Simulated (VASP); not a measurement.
# BiPt (P6_3/mmc) in VASP: a series of runs

BiPt is run at these levels: PBEsol; tasks: single point.

All numbers are computed with VASP 6.6.1; they aren't measurements. Logs are shortened: lines on timing, memory, paths and dates and some standing lists are left out, and cuts for length are marked.

## Step 1: The cell of the first run

It takes space group P6_3/mmc (No. 194, hexagonal). The conventional cell has a = 4.209 Å, b = 4.209 Å, c = 5.363 Å, α = 90.00°, β = 90.00°, γ = 120.00°. Within 3.7 Å of Bi (site symmetry -6m2) lie 6 Pt at 2.78 Å and 6 Bi at 3.62 Å. Within 3.5 Å of Pt (site symmetry -3m) lie 2 Pt at 2.68 Å and 6 Bi at 2.78 Å.

## Step 2: Single point, PBEsol (20.57 Å³/atom)

File INCAR:

```
PREC = Accurate
ENCUT = 520
EDIFF = 1E-7
ISMEAR = 0
SIGMA = 0.1
LREAL = False
LASPH = True
NELM = 100
ALGO = Fast
ISIF = 2
LWAVE = False
LCHARG = False
GGA = PS
NBANDS = 33
```

File KPOINTS:

```
Automatic mesh
0
Gamma
  12 12 8
```

File POSCAR:

```
BiPt
1.0
    4.2089971188      0.0000000000      0.0000000000
   -2.1044985594      3.6450984293      0.0000000000
    0.0000000000      0.0000000000      5.3631466284
Bi Pt
2 2
Direct
    0.3333333333      0.6666666667      0.2500000000
    0.6666666667      0.3333333333      0.7500000000
    0.0000000000      0.0000000000      0.0000000000
    0.0000000000      0.0000000000      0.5000000000
```

Potentials or basis: VASP PAW PBE potentials, release 64 (Bi_d, Pt).

Started as:

```console
> cat potpaw_PBE.64/Bi_d/POTCAR potpaw_PBE.64/Pt/POTCAR > POTCAR
> mpirun -np 1 vasp_std > vasp.out
```

OUTCAR:

```text
PREC = Accurate
   ENCUT = 520
   EDIFF = 1E-7
   ISMEAR = 0
   LREAL = False
   LASPH = True
   NELM = 100
   ISIF = 2
   GGA = PS

 ion  position               nearest neighbor table
   1  0.333  0.667  0.250-   3 2.78   4 2.78   3 2.78   4 2.78   3 2.78   4 2.78   2 3.62   2 3.62
                             2 3.62   2 3.62   2 3.62   2 3.62
   2  0.667  0.333  0.750-   3 2.78   4 2.78   3 2.78   4 2.78   3 2.78   4 2.78   1 3.62   1 3.62
                             1 3.62   1 3.62   1 3.62   1 3.62
   3  0.000  0.000  0.000-   4 2.68   4 2.68   1 2.78   2 2.78   1 2.78   2 2.78   2 2.78   1 2.78

   4  0.000  0.000  0.500-   3 2.68   3 2.68   1 2.78   2 2.78   1 2.78   2 2.78   2 2.78   1 2.78

  LATTYP: Found a hexagonal cell.
 ALAT       =     4.2089971188
 C/A-ratio  =     1.2742100973

  Lattice vectors:

 A1 = (   4.2089971188,   0.0000000000,   0.0000000000)
 A2 = (  -2.1044985594,   3.6450984293,   0.0000000000)
 A3 = (   0.0000000000,   0.0000000000,   5.3631466284)

Analysis of symmetry for initial positions (statically):
=====================================================================
 Subroutine PRICEL returns:
 Original cell was already a primitive cell.

 Routine SETGRP: Setting up the symmetry group for a
 hexagonal supercell.

 Subroutine GETGRP returns: Found 24 space group operations
 (whereof 12 operations were pure point group operations)
 out of a pool of 24 trial point group operations.

The static configuration has the point symmetry D_3d.
 The point group associated with its full space group is D_6h.

Analysis of symmetry for dynamics (positions and initial velocities):
=====================================================================
 Subroutine PRICEL returns:
 Original cell was already a primitive cell.

 Routine SETGRP: Setting up the symmetry group for a
 hexagonal supercell.

 Subroutine GETGRP returns: Found 24 space group operations
 (whereof 12 operations were pure point group operations)
 out of a pool of 24 trial point group operations.

The dynamic configuration has the point symmetry D_3d.
 The point group associated with its full space group is D_6h.

 Subroutine INISYM returns: Found 24 space group operations
 (whereof 12 operations are pure point group operations),
 and found     1 'primitive' translations

----------------------------------------------------------------------------------------

                                     Primitive cell

  volume of cell :      82.2825

  direct lattice vectors                    reciprocal lattice vectors
     4.208997119  0.000000000  0.000000000     0.237586288  0.137170507  0.000000000
    -2.104498559  3.645098429  0.000000000     0.000000000  0.274341014  0.000000000
     0.000000000  0.000000000  5.363146628     0.000000000  0.000000000  0.186457703

  length of vectors
     4.208997119  4.208997119  5.363146628     0.274341014  0.274341014  0.186457703

  position of ions in fractional coordinates (direct lattice)
     0.333333333  0.666666667  0.250000000
     0.666666667  0.333333333  0.750000000
     0.000000000  0.000000000  0.000000000
     0.000000000  0.000000000  0.500000000

  ion indices of the primitive-cell ions
   primitive index   ion index
                 1           1
                 2           2
                 3           3
                 4           4

----------------------------------------------------------------------------------------

 KPOINTS: Automatic mesh

Automatic generation of k-mesh.
 Grid dimensions read from file:
 generate k-points for:   12   12    8

 Generating k-lattice:

  Cartesian coordinates                     Fractional coordinates (reciprocal lattice)
     0.019798857  0.011430876  0.000000000     0.083333333  0.000000000  0.000000000
     0.000000000  0.022861751  0.000000000     0.000000000  0.083333333  0.000000000
     0.000000000  0.000000000  0.023307213     0.000000000  0.000000000  0.125000000

  Length of vectors
     0.022861751  0.022861751  0.023307213

  Shift w.r.t. Gamma in fractional coordinates (k-lattice)
     0.000000000  0.000000000  0.000000000

 Subroutine IBZKPT returns following result:
 ===========================================

 Found     95 irreducible k-points:

 Following reciprocal coordinates:
            Coordinates               Weight
  0.000000  0.000000  0.000000      1.000000
  0.083333  0.000000  0.000000      6.000000
  0.166667 -0.000000  0.000000      6.000000
  0.250000 -0.000000  0.000000      6.000000
  0.333333 -0.000000  0.000000      6.000000
  0.416667 -0.000000  0.000000      6.000000
[... 16 lines left out ...]
  0.250000 -0.000000  0.125000     12.000000
  0.333333 -0.000000  0.125000     12.000000
 [... further k-points ...]
   k-points           NKPTS =     95   k-points in BZ     NKDIM =     95   number of bands    NBANDS=     33
   number of dos      NEDOS =    301   number of ions     NIONS =      4
   total plane-waves  NPLWV =  40960
   dimension x,y,z NGX =    32 NGY =   32 NGZ =   40
   dimension x,y,z NGXF=    64 NGYF=   64 NGZF=   80
   ions per type =               2   2
   NGX,Y,Z   is equivalent  to a cutoff of  12.64, 12.64, 12.40 a.u.
   NGXF,Y,Z  is equivalent  to a cutoff of  25.28, 25.28, 24.80 a.u.
 SYSTEM =  unknown system
   PREC   = accura    normal or accurate (medium, high low for compatibility)
   ISTART =      0    job   : 0-new  1-cont  2-samecut
   ICHARG =      2    charge: 1-file 2-atom 10-const
   ISPIN  =      1    spin polarized calculation?
   LNONCOLLINEAR =      F non collinear calculations
   LSORBIT =      F    spin-orbit coupling
   LASPH  =      T    aspherical Exc in radial PAW
   ENCUT  =  520.0 eV  38.22 Ry    6.18 a.u.   7.83  7.83  9.97*2*pi/ulx,y,z
   NELM   =    100;   NELMIN=  2; NELMDL= -5     # of ELM steps
   EDIFF  = 0.1E-06   stopping-criterion for ELM
   LREAL  =      F    real-space projection
   EDIFFG = 0.1E-05   stopping-criterion for IOM
   NSW    =      0    number of steps for IOM
   IBRION =     -1    ionic relax: 0-MD 1-quasi-New 2-CG
   NFREE  =      0    steps in history (QN), initial steepest desc. (CG)
   ISIF   =      2    stress and relaxation
   ISYM   =      2    0-nonsym 1-usesym 2-fastsym
   POTIM  = 0.5000    time-step for ionic-motion
   TEBEG  =    0.0;   TEEND  =   0.0 temperature during run
   PSTRESS=    0.0 pullay stress
   NELECT =      50.0000    total number of electrons
   NUPDOWN=      -1.0000    fix difference up-down
   EMIN   =  10.00;   EMAX   =-10.00  energy-range for DOS
   EFERMI =   0.00;   METHOD = LEGACY
   ISMEAR =     0;   SIGMA  =   0.10  broadening in eV -4-tet -1-fermi 0-gaus
   EFERMI_NEDOS =   21; number of points for ismear=-14 and -15
   IALGO  =     68    algorithm
   IMIX   =      4    mixing-type and parameters
     AMIX     =   0.40;   BMIX     =  1.00
     AMIX_MAG =   1.60;   BMIX_MAG =  1.00
  volume/ion in A,a.u.               =      20.57       138.82
  Fermi-wavevector in a.u.,A,eV,Ry     =   1.386635  2.620361 26.160711  1.922758
  Thomas-Fermi vector in A             =   2.510933
   LORBIT       =      0    0 simple, 1 ext, 2 COOP (PROOUT), +10 PAW based schemes
   GGA     = PS    functional components
   LHFCALC =     F    Hartree Fock is set to
   AEXX    =    0.0000 exact exchange contribution
   IVDW    =     0    specifies the selected vdW correction
   LEPSILON=     F    determine dielectric tensor
   LRPA    =     F    only Hartree local field effects (RPA)
 non-spin polarized calculation
 RMM-DIIS sequential band-by-band and
 Gauss-broadening in eV      SIGMA  =   0.10
  energy-cutoff  :      520.00
  volume of cell :       82.28
 maximum number of plane-waves:      2241
 NGX is ok and might be reduce to    32
   NGX = 15   NGY = 15   NGZ = 19

 number of electron      50.0000006 magnetization

 Free energy of the ion-electron system (eV)
  ---------------------------------------------------
  ext. energy  EPLUGINS =         0.00000000
  ---------------------------------------------------
  free energy    TOTEN  =       -23.25715630 eV

  energy without entropy =      -23.24888450  energy(sigma->0) =      -23.25302040

 E-fermi :  10.5336     XC(G=0): -12.0271

 val. band max:       10.5322276891   @ k =   0.3333   0.1667   0.0000
 cond. band min:      10.5350028403   @ k =   0.3333   0.0833   0.5000
 fundamental gap:      0.0027751512
 Fermi energy:        10.5335514848

 k-point     1 :       0.0000    0.0000    0.0000
  band No.  band energies     occupation
      1     -12.5769      2.00000
      2     -12.5769      2.00000
      3     -12.5242      2.00000
      4     -12.5242      2.00000
      5     -12.5126      2.00000
      6     -12.5066      2.00000
[... 25 lines left out ...]
     32      16.2834      0.00000
     33      18.4247      0.00000

 k-point     2 :       0.0833    0.0000    0.0000
  band No.  band energies     occupation
      1     -12.5764      2.00000
      2     -12.5738      2.00000
      3     -12.5285      2.00000
      4     -12.5221      2.00000
      5     -12.5110      2.00000
      6     -12.5054      2.00000
[... 25 lines left out ...]
     32      16.6581      0.00000
     33      17.7303      0.00000

 k-point     3 :       0.1667   -0.0000    0.0000
  band No.  band energies     occupation
      1     -12.5751      2.00000
      2     -12.5661      2.00000
      3     -12.5341      2.00000
      4     -12.5184      2.00000
      5     -12.5163      2.00000
      6     -12.5017      2.00000
[... 25 lines left out ...]
     32      17.0709      0.00000
     33      17.6556      0.00000

 k-point     4 :       0.2500   -0.0000    0.0000
  band No.  band energies     occupation
      1     -12.5733      2.00000
      2     -12.5593      2.00000
      3     -12.5428      2.00000
      4     -12.5196      2.00000
      5     -12.5084      2.00000
      6     -12.4970      2.00000
[... 673 lines left out ...]
     32      17.4665      0.00000
     33      17.5666      0.00000

 k-point    23 :       0.2500   -0.0000    0.1250
  band No.  band energies     occupation
      1     -12.5707      2.00000
      2     -12.5608      2.00000
      3     -12.5399      2.00000
      4     -12.5205      2.00000
      5     -12.5105      2.00000
      6     -12.4956      2.00000
[... 25 lines left out ...]
     32      17.5275      0.00000
     33      18.2836      0.00000

 k-point    24 :       0.3333   -0.0000    0.1250
  band No.  band energies     occupation
      1     -12.5688      2.00000
      2     -12.5625      2.00000
      3     -12.5467      2.00000
      4     -12.5174      2.00000
      5     -12.5028      2.00000
      6     -12.4910      2.00000
[... 25 lines left out ...]
     32      17.4048      0.00000
     33      18.2556      0.00000

 [... further k-points ...]

------------------------ aborting loop because EDIFF is reached ----------------------------------------

  FORCE on cell =-STRESS in cart. coord.  units (eV):
  Direction    XX          YY          ZZ          XY          YZ          ZX
  --------------------------------------------------------------------------------------
  -------------------------------------------------------------------------------------
  Total        7.5322900      7.5322900      7.4939616      0.0000000     -0.0000000     -0.0000000
  in kB      146.6662043    146.6662043    145.9198874      0.0000000     -0.0000000     -0.0000000
  external PRESSURE =     146.4174320 kB  Pullay stress =       0.0000000 kB

 VOLUME and BASIS-vectors are now :
 -----------------------------------------------------------------------------
  energy-cutoff  :      520.00
  volume of cell :       82.28
      direct lattice vectors                 reciprocal lattice vectors
     4.208997119  0.000000000  0.000000000     0.237586288  0.137170507  0.000000000
    -2.104498559  3.645098429  0.000000000     0.000000000  0.274341014  0.000000000
     0.000000000  0.000000000  5.363146628     0.000000000  0.000000000  0.186457703

 POSITION                                       TOTAL-FORCE (eV/Angst)
 -----------------------------------------------------------------------------------
     -0.00000      2.43007      1.34079        -0.000000      0.000000      0.000000
      2.10450      1.21503      4.02236         0.000000      0.000000      0.000000
      0.00000      0.00000      0.00000        -0.000000      0.000000      0.000000
      0.00000      0.00000      2.68157        -0.000000      0.000000      0.000000
 -----------------------------------------------------------------------------------
    total drift:                                0.000000     -0.000000      0.000000

  FREE ENERGIE OF THE ION-ELECTRON SYSTEM (eV)
  ---------------------------------------------------
  free  energy   TOTEN  =       -23.2571563033 eV

  energy  without entropy=      -23.2488844961  energy(sigma->0) =      -23.25302040
```

Wall time 1.8 min (1 thread of Intel Xeon 6975P-C (Granite Rapids), shared host); peak memory 0.35 GiB.

What came out:

```
Free energy            : -23.2572 eV
Pressure               : 14.6 GPa
Band gap on the k mesh : zero (bands 25 and 26 overlap by 4.40 eV)
```

Levels at points of the mesh, in eV from the Fermi level:
| k point | band 22 | band 23 | band 24 | band 25 | band 26 | band 27 | band 28 | band 29 |
| --- | --- | --- | --- | --- | --- | --- | --- | --- |
| (0.00, 0.00, 0.00) | -1.91 | 0.24 | 0.24 | 1.20 | 2.17 | 2.54 | 3.06 | 3.85 |
| (0.50, 0.00, 0.00) | -2.97 | -2.59 | -2.04 | -1.87 | -1.27 | 2.43 | 4.34 | 4.37 |
| (0.00, 0.00, 0.50) | -3.55 | -1.61 | -1.61 | 2.67 | 2.67 | 2.67 | 2.67 | 5.30 |
| (0.50, 0.00, 0.50) | -3.23 | -3.05 | -3.05 | 0.63 | 0.63 | 1.47 | 1.47 | 4.73 |

Caveat: the cell stands under pressure; the PAW data sets were made with another functional, which shifts forces and pressure a little; spin-orbit coupling is left out, which moves the levels of the heavy elements.

(Part 1 of 2 ends here.)
